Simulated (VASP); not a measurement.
**Mg₃Sb₂ (a-la2o3): computed properties**

The numbers are results of PBEsol GGA, VASP's PBE PAW potentials (set 64) (plane waves; VASP), not measurements.

```yaml
space_group: P-3m1 (164)
cell: a = b = 4.558 Å, c = 7.179 Å, α = β = 90.00°, γ = 120.00°
volume_per_atom: 25.83 Å³/atom
band gap (over mesh and band path): 0.18 eV
smallest direct gap (over mesh and band path): 1.07 eV
band_edge_character_without_spin_orbit_coupling: indirect, Γ to K
band_gap_with_spin_orbit_coupling: none (metallic)
density: 4.07 g/cm³
```

Space group P-3m1 (No. 164); a = b = 4.5580 Å, c = 7.1790 Å, α = β = 90.00°, γ = 120.00°

```json
[
 {"atom": "Mg", "site": "1a", "symmetry": "-3m.", "x": "0.0000", "y": "0.0000", "z": "0.0000"},
 {"atom": "Mg", "site": "2d", "symmetry": "3m.", "x": "0.6667", "y": "0.3333", "z": "0.3671"},
 {"atom": "Sb", "site": "2d", "symmetry": "3m.", "x": "0.3333", "y": "0.6667", "z": "0.2239"}
]
```

Measured: a 4.562 Å at 299 K (computed value off by -0.1 %), c 7.229 Å at 299 K (computed value off by -0.7 %), as given by arXiv:1807.00599. The calculation is for a static lattice, while the measured a, c hold thermal and zero-point effects, which are part of the difference.   Unless said otherwise, spin-orbit coupling is left out, though it shifts the bands of the heavy elements here.

The compound is Mg3Sb2 in the a-la2o3 structure. It was relaxed first. Symmetry was kept, so distortions that lower it aren't found.
